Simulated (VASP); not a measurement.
**LuCd: single point with LDA**

Crystal: LuCd.

```xyz
2
Lattice="3.5561 0.0000 0.0000 0.0000 3.5561 0.0000 0.0000 0.0000 3.5561" Properties=species:S:1:pos:R:3 pbc="T T T"
Lu    1.7780    1.7780    1.7780
Cd    0.0000    0.0000    0.0000
```

- Program: VASP 6.6.1
- Task: single point
- Functional: LDA
- Potentials or basis: VASP PAW PBE potentials, release 64 (Lu, Cd)
- Cutoff: 520 eV
- k mesh: 10 × 10 × 10
- Occupations: fermi-dirac, width 0.1 eV
- Spin: no spin polarisation

```yaml
Pressure: 0.5 GPa
```

Levels at points of the mesh, in eV from the Fermi level:
```tsv
k point	band 15	band 16	band 17	band 18	band 19	band 20	band 21	band 22	band 23	band 24
(0.00, 0.00, 0.00)	-5.28	-5.28	-5.27	0.21	0.21	4.57	4.57	4.57	4.91	4.91
(0.50, 0.00, 0.00)	-5.25	-5.25	-4.38	-4.20	0.28	1.44	1.44	4.47	5.63	9.09
(0.50, 0.50, 0.00)	-5.25	-5.25	-3.77	-0.60	-0.60	-0.06	3.20	3.20	5.88	6.40
(0.50, 0.50, 0.50)	-5.26	-5.26	-1.98	-1.98	-1.98	0.58	5.08	5.08	5.08	6.04
```

Run time: 40 s on 1 thread of Intel Xeon 6975P-C, with other jobs on the host, peak memory 0.2 GiB.

Caveat: the PAW data sets were made with another functional, which shifts forces and pressure a little; spin-orbit coupling is left out, which moves the levels of the heavy elements.
